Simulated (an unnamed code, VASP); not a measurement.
# GdZn: VASP beside the unnamed code, part 2 of 2

One calculation is typed for both programs; each brings its own data sets and cutoff. How far apart do they land? The cell is taken from a series of VASP runs on this material, whose earlier steps may have relaxed, scaled or displaced it; both programs get it as it stands.

VASP 6.6.1 and the unnamed code.

So far: The starting structure; VASP: relaxation of cell and atoms, PBEsol.

## (3) the unnamed code: relaxation of cell and atoms, PBEsol

Level of this step: the unnamed code beside VASP: Kohn-Sham DFT, plane waves, PBEsol (unnamed code).

The unnamed code runs on its default PAW (the set named soft_2) files.

The same cell, functional, mesh and smearing now go to the unnamed code, which takes its cutoff from its data sets.

Contents of input.yaml:

```yaml
crystal:
  lattice:
    - [3.5346366177, 0.0, 0.0]
    - [0.0, 3.5346366177, 0.0]
    - [0.0, 0.0, 3.5346366177]
  atoms:
    - { symbol: Gd, position: [0.0, 0.0, 0.0], spin: 7.0 }
    - { symbol: Zn, position: [0.5, 0.5, 0.5] }
hamiltonian:
  xc: pbesol
  pseudopotentials: { kind: paw }
magnetization:
  spin_polarized: true
kpoints:
  mp_grid: { grid: [12, 12, 12] }
scf:
  occupations: { method: methfessel_paxton, width: 0.15 }
relax:
  f_tol: 0.01
  max_steps: 60
  cell: { stress_tol: 0.05 }
output:
  forces: true
  stress: true
```

On the command line:

```bash
$ dft run input.yaml --threads 4 --pin off --max-ram 9216MiB --backend cpu --events-out ev --progress --plain --runs-dir out
```

Numbers of over 12 decimals in the logs are rounded to 6 here.

Log:

```text
Engine: dft, aarch64-unknown-linux-gnu
Pseudopotentials: kind: paw
Pseudopotential: Gd, paw, valence charge 18, recommended cutoff 420 eV (normal), Gd.paw
Pseudopotential: Zn, paw, valence charge 12, recommended cutoff 420 eV (normal), Zn.paw
Functional definition: PBEsol
  exchange = pbesol_x
  correlation = pbesol_c
Crystal: 2 atoms, lattice volume = 44.161 Å³
Basis set: ecut = 420 eV, 847 PW (Γ), exchange–correlation on 48×48×48 points (8 copies of the dense FFT grid, shifted against one another)
Bands: 23, of which v1, the nominal top of the filled ones, is band 15 counted from 1 (14 counted from 0)
Symmetry: 48 space group operations
Space group: Pm-3m (ITA 221), of the structure as read, at distance tolerance 3.5e-5 Å
Magnetic group: BNS 221.92 (UNI 1594), of the structure as read, at distance tolerance 3.5e-5 Å
k-points: 84 of 1728
Non-local potential: Gd, projectors of the file, l = 0: 3, l = 1: 2, l = 2: 2, l = 3: 3
Non-local potential: Zn, projectors of the file, l = 0: 2, l = 1: 2, l = 2: 3, l = 3: 1
PAW form: soft (Blöchl's): semilocal exchange-correlation on the pseudo side does not see the compensation charge
PAW frozen core: Gd, regenerated for the run's functional, and the local potential with it (the file was generated under x = pbe(κ = 0.804, μ = 0.219515), c = pbe(β = 0.066725))
PAW frozen core: Zn, regenerated for the run's functional, and the local potential with it (the file was generated under x = pbe(κ = 0.804, μ = 0.219515), c = pbe(β = 0.066725))
PAW one-centre angular grid: Gd, 590 points (default); XC on 64 Gauss nodes
PAW one-centre angular grid: Zn, 590 points (default); XC on 64 Gauss nodes
Initial density: superposition of atomic densities (chi_scale 0.1, normalization cell)
Starting moments: Σ|m| = 7 μB on 1 of 2 sites
Initial wavefunctions: pseudopotential atomic-orbital guess
Functional: x = pbesol(κ = 0.804, μ = 0.123457), c = pbesol(β = 0.046)
SCF iter   1: F=—  HF=-12509.655979 eV  |F-HF|=—  |Δ(HF+E_count)|=         —  Δρ=3.68e-2 (↑2.64e-2 ↓3.68e-2)  dr2=1.15e0  dr2_m=9.05e-2  M=7.132 μB ∫|m|=7.143 μB  β_m=0.30  ethr=3.10e-3  ⟨swp⟩=5.2  Hψ=17310  notcnv=0
Mixer restart at iter 1: flushing history
preconditioner: auto → Kerker (q_TF=auto, 2.558 Å⁻¹)  [metal: Δε(μ)=0.012 eV  Ē_g=10.009 eV  σ=0.150 eV  W_gap=0.05  n_scr=18 (ndim 8)  ℏωp=29.6 eV  f_vac=0.000  D(μ)=2.69/eV (n_scr^D=26)]
spin=Collinear: Kerker preconditioning applied to the charge; magnetization (m = ρ↑ − ρ↓) channel mixes plain (no charge-response kernel on spin).
SCF iter   2: F=—  HF=-12509.495951 eV  |F-HF|=—  |Δ(HF+E_count)|=   1.60e-1  Δρ=2.30e-2 (↑1.07e-2 ↓2.30e-2)  dr2=2.90e-1  dr2_m=6.50e-2  M=7.156 μB ∫|m|=7.170 μB  β_m=0.43  ethr=3.10e-3  ⟨swp⟩=2.0  Hψ=8304  notcnv=0  defer=41
SCF iter   3: F=—  HF=-12509.524468 eV  |F-HF|=—  |Δ(HF+E_count)|=   2.85e-2  Δρ=1.61e-2 (↑7.46e-3 ↓1.61e-2)  dr2=1.45e-1  dr2_m=3.16e-2  M=7.222 μB ∫|m|=7.236 μB  β_m=0.40  ethr=9.66e-4  ⟨swp⟩=2.3  Hψ=7060  notcnv=0  defer=55
SCF iter   4: F=—  HF=-12509.558651 eV  |F-HF|=—  |Δ(HF+E_count)|=   3.42e-2  Δρ=7.37e-3 (↑3.16e-3 ↓7.37e-3)  dr2=2.64e-2  dr2_m=6.26e-3  M=7.316 μB ∫|m|=7.331 μB  β_m=0.76  ethr=4.82e-4  ⟨swp⟩=2.1  Hψ=7142  notcnv=0  defer=57
SCF iter   5: F=—  HF=-12509.581750 eV  |F-HF|=—  |Δ(HF+E_count)|=   2.31e-2  Δρ=1.90e-3 (↑1.90e-3 ↓1.29e-3)  dr2=2.10e-3  dr2_m=2.82e-4  M=7.412 μB ∫|m|=7.425 μB  β_m=0.64  ethr=8.80e-5  ⟨swp⟩=2.0  Hψ=8931  notcnv=0  defer=77
SCF iter   6: F=—  HF=-12509.580081 eV  |F-HF|=—  |Δ(HF+E_count)|=   1.67e-3  Δρ=6.43e-4 (↑5.75e-4 ↓6.43e-4)  dr2=4.61e-4  dr2_m=3.87e-5  M=7.425 μB ∫|m|=7.437 μB  β_m=0.82  ethr=6.99e-6  ⟨swp⟩=2.0  Hψ=6268  notcnv=0  defer=64
SCF iter   7: F=—  HF=-12509.580238 eV  |F-HF|=—  |Δ(HF+E_count)|=   1.57e-4  Δρ=3.31e-4 (↑3.31e-4 ↓2.88e-4)  dr2=7.91e-5  dr2_m=4.01e-6  M=7.431 μB ∫|m|=7.443 μB  β_m=0.91  ethr=1.54e-6  ⟨swp⟩=2.1  Hψ=6049  notcnv=0  defer=74
SCF iter   8: F=—  HF=-12509.569494 eV  |F-HF|=—  |Δ(HF+E_count)|=         —  Δρ=6.80e-4 (↑2.30e-4 ↓6.80e-4)  dr2=1.70e-4  dr2_m=5.73e-5  M=7.445 μB ∫|m|=7.456 μB  β_m=0.91  ethr=2.64e-7  ⟨swp⟩=2.4  Hψ=5756  notcnv=0  defer=73
Mixer restart at iter 8: flushing history
iteration 8: the input's own smearing fills from here on; a Gaussian of 0.15 eV has filled iterations ahead of it
SCF iter   9: F=—  HF=-12509.569609 eV  |F-HF|=—  |Δ(HF+E_count)|=   1.15e-4  S|Δr|=    0.00e0  Δρ=6.25e-4 (↑3.04e-4 ↓6.25e-4)  dr2=3.10e-4  dr2_m=1.33e-5  M=7.440 μB ∫|m|=7.451 μB  β_m=0.68  ethr=2.64e-7  ⟨swp⟩=2.4  Hψ=6789  notcnv=0  defer=73
SCF iter  10: F=—  HF=-12509.569474 eV  |F-HF|=—  |Δ(HF+E_count)|=   1.35e-4  S|Δr|=    0.00e0  Δρ=1.68e-4 (↑8.02e-5 ↓1.68e-4)  dr2=1.63e-5  dr2_m=2.69e-6  M=7.446 μB ∫|m|=7.457 μB  β_m=0.69  ethr=2.64e-7  ⟨swp⟩=2.1  Hψ=6330  notcnv=0  defer=73
SCF iter  11: F=—  HF=-12509.569472 eV  |F-HF|=—  |Δ(HF+E_count)|=   1.50e-6  S|Δr|=    0.00e0  Δρ=4.61e-5 (↑4.42e-5 ↓4.61e-5)  dr2=2.56e-6  dr2_m=1.48e-7  M=7.446 μB ∫|m|=7.457 μB  β_m=0.63  ethr=5.44e-8  ⟨swp⟩=2.4  Hψ=5947  notcnv=0  defer=73
SCF iter  12: F=—  HF=-12509.569472 eV  |F-HF|=—  |Δ(HF+E_count)|=   5.77e-7  S|Δr|=    0.00e0  Δρ=1.99e-5 (↑1.75e-5 ↓1.99e-5)  dr2=4.69e-7  dr2_m=2.06e-8  M=7.446 μB ∫|m|=7.457 μB  β_m=0.76  ethr=8.53e-9  ⟨swp⟩=2.4  Hψ=5779  notcnv=0  defer=73
SCF iter  13: F=-12509.569472 eV  HF=-12509.569472 eV  |F-HF|=1.02e-8  |Δ(HF+E_count)|=   8.24e-8  S|Δr|=    0.00e0  Δρ=5.43e-6 (↑4.67e-6 ↓5.43e-6)  dr2=4.67e-8  dr2_m=1.33e-9  M=7.447 μB ∫|m|=7.457 μB  ethr=3.33e-10  ⟨swp⟩=3.1  Hψ=14734  notcnv=0
SCF 1 converged in 13 iterations: F = -12509.569472 eV  dr2 = 4.67e-8
  greatest PAW one-centre occupation: 0.999 electrons in one spin orbital (limit 2), on the Gd atom at site 0 (counted from 0), in its partial waves of l = 0
relax step   1: F+E_penalty+E_count = -12509.56947160 eV  Δ(F+E_penalty+E_count) = +0.000e0 eV  max|allowed force component| = 2.334e-30 eV/Å  Δτ_max = 0.0000 Å  P = +0.071 GPa  Ω = 44.161 Å³  (13 SCF iters, dr2 threshold 1.00e-7 eV, accepted)
[...]
relax step   2: F+E_penalty+E_count = -12509.56945841 eV  Δ(F+E_penalty+E_count) = +1.319e-5 eV  max|allowed force component| = 2.695e-30 eV/Å  Δτ_max = 0.0000 Å  P = -0.026 GPa  Ω = 44.230 Å³  energy of the carried Pulay correction = -2.295e-5 eV  (6 SCF iters, dr2 threshold 1.24e-8 eV, accepted)
[...]
relax step   3: F+E_penalty+E_count = -12509.56947841 eV  Δ(F+E_penalty+E_count) = -2.000e-5 eV  max|allowed force component| = 1.118e-30 eV/Å  Δτ_max = 0.0000 Å  P = -0.025 GPa  Ω = 44.230 Å³  stress off target by 2.51e-2 GPa  SCF on the basis re-selected at this cell (its energy is not comparable with the rows above)  (6 SCF iters)
basis re-selected at this cell: Δ(F+E_penalty+E_count) = -2.000e-5 eV, ΔP = +0.001 GPa vs the last step (what re-selecting the basis moved, of the pressure what is left beyond the Pulay correction that the steps carried, after the strain that the cell walked since its last selection, with what the two solves' SCF thresholds leave and, on support functions, any second-order correction that the steps lacked; it is no m [...]
SCF converged after 6 iterations
Stability not checked: this state was not tested for a lower state beside it, because cold or Methfessel-Paxton smearing, or corrected tetrahedra, fill the levels in a way that the test cannot read (fill_not_monotonic; see scf.lower_state_search)
Magnetization: 7.4467 μB (18.7233 up, 11.2767 down)
Absolute magnetization: 7.4580 μB (∫|ρ↑−ρ↓|, with the PAW one-centre terms)
Spin contamination: 0.0201 ħ² per cell (⟨S²⟩ above its minimum at these occupations)
Per-site moments (μB) at R_I (Å): [(7.121841, 1.263357), (0.027676, 1.263357)]
Free energy (F): -12509.569478 eV
Harris-Foulkes:  -12509.569478 eV  (|F-HF|=0.00e0)
Internal energy: -12509.568282 eV  (E = F + TS)
E sigma→0 (E₀):  -12509.569179 eV
Entropy (-TS):   -0.001197 eV (-0.598 meV/atom)
Fermi energy:    12.755192 eV
Step filling:    the computed levels leave a gap of 0.0152 eV = 0.1 smearing widths at the electron count; against every level under it full and every level over it empty, smearing changes F+E_penalty+E_count by -0.867 meV and its σ→0 estimate by -0.567 meV
--- Per-component energies (eV) ---
  E_band       = 56.189825
  E_kinetic    = 535.991482
  E_local      = -3496.275412  (includes V_loc(G=0)·N_el)
  E_nonlocal   = 902.330044
  E_hartree    = 1457.285310
  E_xc         = -368.711303
  E_vxc        = -306.621750  (∫ρ·V_xc dr)
  E_paw        = -8133.004953  (= ΣΔE_a)
  E_vpaw       = -493.804879  (= ΣTr[D̂ρ^β])
  E_aug_tail   = -0.000371  (compensation charges beyond the density's cutoff)
  E_ewald      = -3408.641604
  E_core_change = 1.458526  (= ΣΔE_core)
  E_smearing   = -0.001197  (= −TS)
  E_closure    = -0.000000  (closes the sum)
  Σ components = -12509.569478   (vs F -12509.569478, Δ=0.00e0)
--- Forces (eV/Å), atoms counted from 1 ---
  atom   1  Gd    -0.00000000    -0.00000000    -0.00000000
  atom   2  Zn    -0.00000000     0.00000000    -0.00000000
  max |Σ_I F_I| component: 2.37e-30 eV/Å
--- Stress (GPa, compression-positive) ---
       -0.025083      -0.000000       0.000000
       -0.000000      -0.025083       0.000000
        0.000000       0.000000      -0.025083
  P = ⅓ Tr σ = -0.0251 GPa (-0.251 kbar)
--- Relaxed structure (2 steps of the walk, 2 accepted, 1 SCFs on fresh bases) ---
  F+E_penalty+E_count = -12509.56947841 eV   max|allowed force component| = 1.118e-30 eV/Å   (the final SCF, on the basis selected at the relaxed cell)
  cell:  # Å, volume = 44.2298 Å³
    - [3.536483, 0.0, 0]
    - [0.0, 3.536483, 0]
    - [0, 0, 3.536483]
  atoms:
    - { symbol: Gd, position: [0, 0, 0] }
    - { symbol: Zn, position: [0.5, 0.5, 0.5] }
```

Elapsed: 5.8 s, on 4 threads of Arm Neoverse V2, shared host; peak memory 0.47 GiB.

## (4) Side by side

Known differences besides the potentials themselves: both relaxations stop at a tolerance, which leaves soft axes loose, and VASP keeps its plane-wave basis; the cutoff is 420 eV in the unnamed code and 450 eV in VASP; the unnamed code makes its cores anew for this functional, VASP keeps those of its PBE data sets; VASP leaves aspherical gradient terms in its spheres out (LASPH is not set), the unnamed code keeps them; the unnamed code adds a Pulay correction to the stress that steers its cell, VASP none; site moments are counted in spheres of each program's own size. Total energies have different zeros and are not compared.

The two programs side by side:

| quantity | unnamed code | VASP | difference |
| --- | --- | --- | --- |
| volume (Å³) | 44.23 | 44.05 | +0.40 % |
| edge a after relaxation, in the typed setting (Å) | 3.537 | 3.532 | +0.14 % |
| total moment (μB) | 7.45 | 7.45 | 0.00 |
| moment on Gd1 (μB) | 7.12 | 6.93 | +0.19 |

VASP's last cycles still show a density residual of 2e-02, so its state may not be settled. The walks stopped with -0.03 GPa left in the unnamed code and 0.06 GPa in VASP; each walk ends within a tolerance, so the volume difference is uncertain by about these residues over the bulk modulus, most in soft cells.

## (5) VASP: relaxation of cell and atoms, PBEsol, DFT+U

The relaxed volume is the usual yardstick between codes: its relative difference is about their pressure difference at one cell divided by the bulk modulus. The cell compared in this pair holds 44.66 Å³, against 44.16 Å³ for the pair before.

Contents of INCAR:

```
SYSTEM = GdZn
PREC = Accurate
ENCUT = 450
EDIFF = 1E-06
NELM = 150
ISMEAR = 1
SIGMA = 0.15
LREAL = .FALSE.
ALGO = Normal
GGA = PS
NBANDS = 22
ISPIN = 2
MAGMOM = 7 0
LDAU = .TRUE.
LDAUTYPE = 2
LDAUL = 3 -1
LDAUU = 6 0
LDAUJ = 0 0
LDAUPRINT = 1
LASPH = .TRUE.
LMAXMIX = 6
AMIX = 0.2
BMIX = 1E-04
AMIX_MAG = 0.8
BMIX_MAG = 1E-04
LORBIT = 11
LWAVE = .FALSE.
LCHARG = .FALSE.
KPAR = 2
IBRION = 2
NSW = 50
ISIF = 3
EDIFFG = -0.01
```

Contents of POSCAR:

```
GdZn
1.0
    3.5478601281      0.0000000000      0.0000000000
    0.0000000000      3.5478601281      0.0000000000
    0.0000000000      0.0000000000      3.5478601281
Gd Zn
1 1
Direct
    0.0000000000      0.0000000000      0.0000000000
    0.5000000000      0.5000000000      0.5000000000
```

Contents of KPOINTS:

```
Automatic mesh
0
Gamma
12 12 12
0 0 0
```

Potentials, in the order of the species: Gd and Zn (PBE family, release 64).

On the command line:

```bash
$ mpirun -np 2 vasp_std
```

Log:

```text
[banner, memory and clock lines left out]
running    2 mpi-ranks, on    1 nodes
[...]
[... a notice as in an earlier step ...]

 LDA part: xc-table for (Slater+PW92), standard interpolation
 POSCAR, INCAR and KPOINTS ok, starting setup
[...]
entering main loop
       N       E                     dE             d eps       ncg     rms          rms(c)
DAV:   1     0.161183070696E+03    0.16118E+03   -0.10953E+04  9588   0.608E+03
DAV:   2     0.145175702626E+02   -0.14667E+03   -0.13195E+03  9830   0.401E+02
DAV:   3    -0.608271098100E+01   -0.20600E+02   -0.20139E+02 10922   0.132E+02
DAV:   4    -0.832299938302E+01   -0.22403E+01   -0.22263E+01 13872   0.307E+01
[...]
DAV:  15    -0.139608114783E+02    0.38543E-04   -0.10645E-04 12682   0.249E-01    0.859E-02
DAV:  16    -0.139608065781E+02    0.49002E-05   -0.55914E-05 13038   0.760E-02    0.101E-01
DAV:  17    -0.139608065511E+02    0.27021E-07   -0.61806E-06 10722   0.358E-02
   1 F= -.13960807E+02 E0= -.13961032E+02  d E =-.139608E+02  mag=     7.6574
[...]
DAV:   9    -0.139608140678E+02   -0.73861E-06   -0.42229E-06  8804   0.237E-02
   2 F= -.13960814E+02 E0= -.13961048E+02  d E =-.751669E-05  mag=     7.6561
 trial-energy change:   -0.000008  1 .order   -0.000017   -0.000250    0.000216
 step:   0.5061(harm=  0.5362)  dis= 0.00000  next Energy=   -13.960869 (dE=-0.620E-04)
[...]
N       E                     dE             d eps       ncg     rms          rms(c)
DAV:   1    -0.139630308144E+02   -0.22175E-02   -0.25116E-02 10310   0.281E+00    0.254E+00
DAV:   2    -0.139616488520E+02    0.13820E-02   -0.36068E-03 10956   0.107E+00    0.102E+00
DAV:   3    -0.139610375498E+02    0.61130E-03   -0.97589E-04 10770   0.802E-01    0.577E-01
DAV:   4    -0.139609202454E+02    0.11730E-03   -0.45617E-04 13368   0.412E-01    0.423E-01
DAV:   5    -0.139609231265E+02   -0.28812E-05   -0.39498E-05 12322   0.855E-02    0.240E-01
DAV:   6    -0.139608600590E+02    0.63068E-04   -0.95705E-05 12736   0.128E-01    0.199E-01
DAV:   7    -0.139608523411E+02    0.77178E-05   -0.37017E-05 12580   0.414E-02    0.442E-02
DAV:   8    -0.139608521451E+02    0.19609E-06   -0.50401E-06  9022   0.405E-02
   3 F= -.13960852E+02 E0= -.13961082E+02  d E =-.455940E-04  mag=     7.6567
[...]
reached required accuracy - stopping structural energy minimisation
```

From OUTCAR (step 5):

```text
  Total       -0.0117396     -0.0117396     -0.0117396      0.0000000      0.0000000      0.0000000
  in kB       -0.4220846     -0.4220846     -0.4220846      0.0000000      0.0000000      0.0000000
  external PRESSURE =      -0.4220846 kB  Pullay stress =       0.0000000 kB

 POSITION                                       TOTAL-FORCE (eV/Angst)
 -----------------------------------------------------------------------------------
      0.00000      0.00000      0.00000        -0.000000      0.000000      0.000000
      1.77266      1.77266      1.77266         0.000000     -0.000000      0.000000
 -----------------------------------------------------------------------------------
    total drift:                                0.000000      0.000000      0.000000

  FREE ENERGIE OF THE ION-ELECTRON SYSTEM (eV)
  ---------------------------------------------------
  free  energy   TOTEN  =       -13.9608521451 eV

  energy  without entropy=      -13.9615414675  energy(sigma->0) =      -13.96108192

 magnetization (x)
# of ion       s       p       d       f       tot
--------------------------------------------------
    1        0.001  -0.057   0.220   6.910   7.074
    2       -0.024   0.033   0.012   0.000   0.021
--------------------------------------------------
tot         -0.023  -0.024   0.232   6.910   7.094

[... 2 parts as in an earlier step ...]

[... 2 further parts left out ...]
[key lines of the parts left out:]
E-fermi :   3.0876
```

## (6) the unnamed code: relaxation of cell and atoms, PBEsol, DFT+U

The same cell, functional, mesh and smearing now go to the unnamed code, which takes its cutoff from its data sets.

The cell is taken from a series of VASP runs on this material, whose earlier steps may have relaxed, scaled or displaced it; both programs get it as it stands.

input.yaml, the sections that differ from step 3:

```yaml
crystal:
  lattice:
    - [3.5478601281, 0.0, 0.0]
    - [0.0, 3.5478601281, 0.0]
    - [0.0, 0.0, 3.5478601281]
  atoms:
    - { symbol: Gd, position: [0.0, 0.0, 0.0], spin: 7.0 }
    - { symbol: Zn, position: [0.5, 0.5, 0.5] }
hamiltonian:
  xc: pbesol
  pseudopotentials: { kind: paw }
  hubbard: { sites: [{ species: Gd, l: f, u_eff: 6.0 }] }
# magnetization, kpoints, scf, relax, output: as in step 3
```

On the command line:

```bash
$ dft run input.yaml --threads 4 --pin off --max-ram 9216MiB --backend cpu --events-out ev --progress --plain --runs-dir out
```

Log:

```text
Gd: projections on atomic orbitals take those of the free atom [Kr 4d10] 4f7 5s2 5p6 5d1 6s2, of charge +0.00 (hamiltonian.pseudopotentials.projection_atoms); the dataset's partial waves leave at most 2.5e-4 of an orbital's norm unspanned inside its sphere
[...]
0.000000      -0.001012      -0.000000
        0.000000      -0.000000      -0.001012
  P = ⅓ Tr σ = -0.0010 GPa (-0.010 kbar)
--- Relaxed structure (3 steps of the walk, 3 accepted, 1 SCFs on fresh bases) ---
[...]
cell:  # Å, volume = 44.5346 Å³
    - [3.544588, 0, 0]
    - [0, 3.544588, 0]
    - [0, 0, 3.544588]
  atoms:
    - { symbol: Gd, position: [0, 0, 0] }
    - { symbol: Zn, position: [0.500000, 0.500000, 0.500000] }
[key lines of the parts left out:]
SCF converged after 6 iterations
Magnetization: 7.6699 μB (18.8349 up, 11.1651 down)
Free energy (F): -12509.429136 eV
Fermi energy:    12.684872 eV
```

Elapsed: 12 s, on 4 threads; peak memory 0.55 GiB.

## (7) Differences

What differs besides the data sets and the points named for the pairs above, as far as they apply: U acts on the PAW sphere in VASP and on atomic orbitals in the unnamed code, so only states and trends compare. Total energies have different zeros and are not compared.

The two programs side by side:

```
                                         quantity  unnamed  VASP  difference
                                      volume (Å³)   44.53  44.56     -0.06 %
edge a after relaxation, in the typed setting (Å)   3.545  3.545     -0.02 %
                                total moment (μB)    7.67   7.66       +0.01
                               moment on Gd1 (μB)    7.27   7.07       +0.20
```

VASP's last cycles still show a density residual of 4e-03, so its state may not be settled. The walks stopped with 0.00 GPa left in the unnamed code and -0.04 GPa in VASP; each walk ends within a tolerance, so the volume difference is uncertain by about these residues over the bulk modulus, most in soft cells.

## (8) Results

```yaml
difference_in_volume_relaxation_of_cell_and_atoms_pbesol: 0.40 %
difference_in_volume_relaxation_of_cell_and_atoms_pbesol_dft_u: -0.062 %
```

The difference in volume is 0.40 % (relaxation of cell and atoms, PBEsol), within the 1.2 % picked in this series as the mark of a large difference, as far as the stopping tolerances let one tell. How closely two codes agree says nothing of how well the functional describes the real material.

[Lines on the potential files, build, host, timing and source positions are cut from VASP's logs without a mark.]

[Logs are printed without paths, hosts, clocks, repeated set-up lines and the standing remarks that a program may print on its own settings, such as how far it seeks lower states.]

[Hosts, paths, dates, database ids (printed as entryN), source tags and the programs' standing remarks are cut or masked in the printed files.]
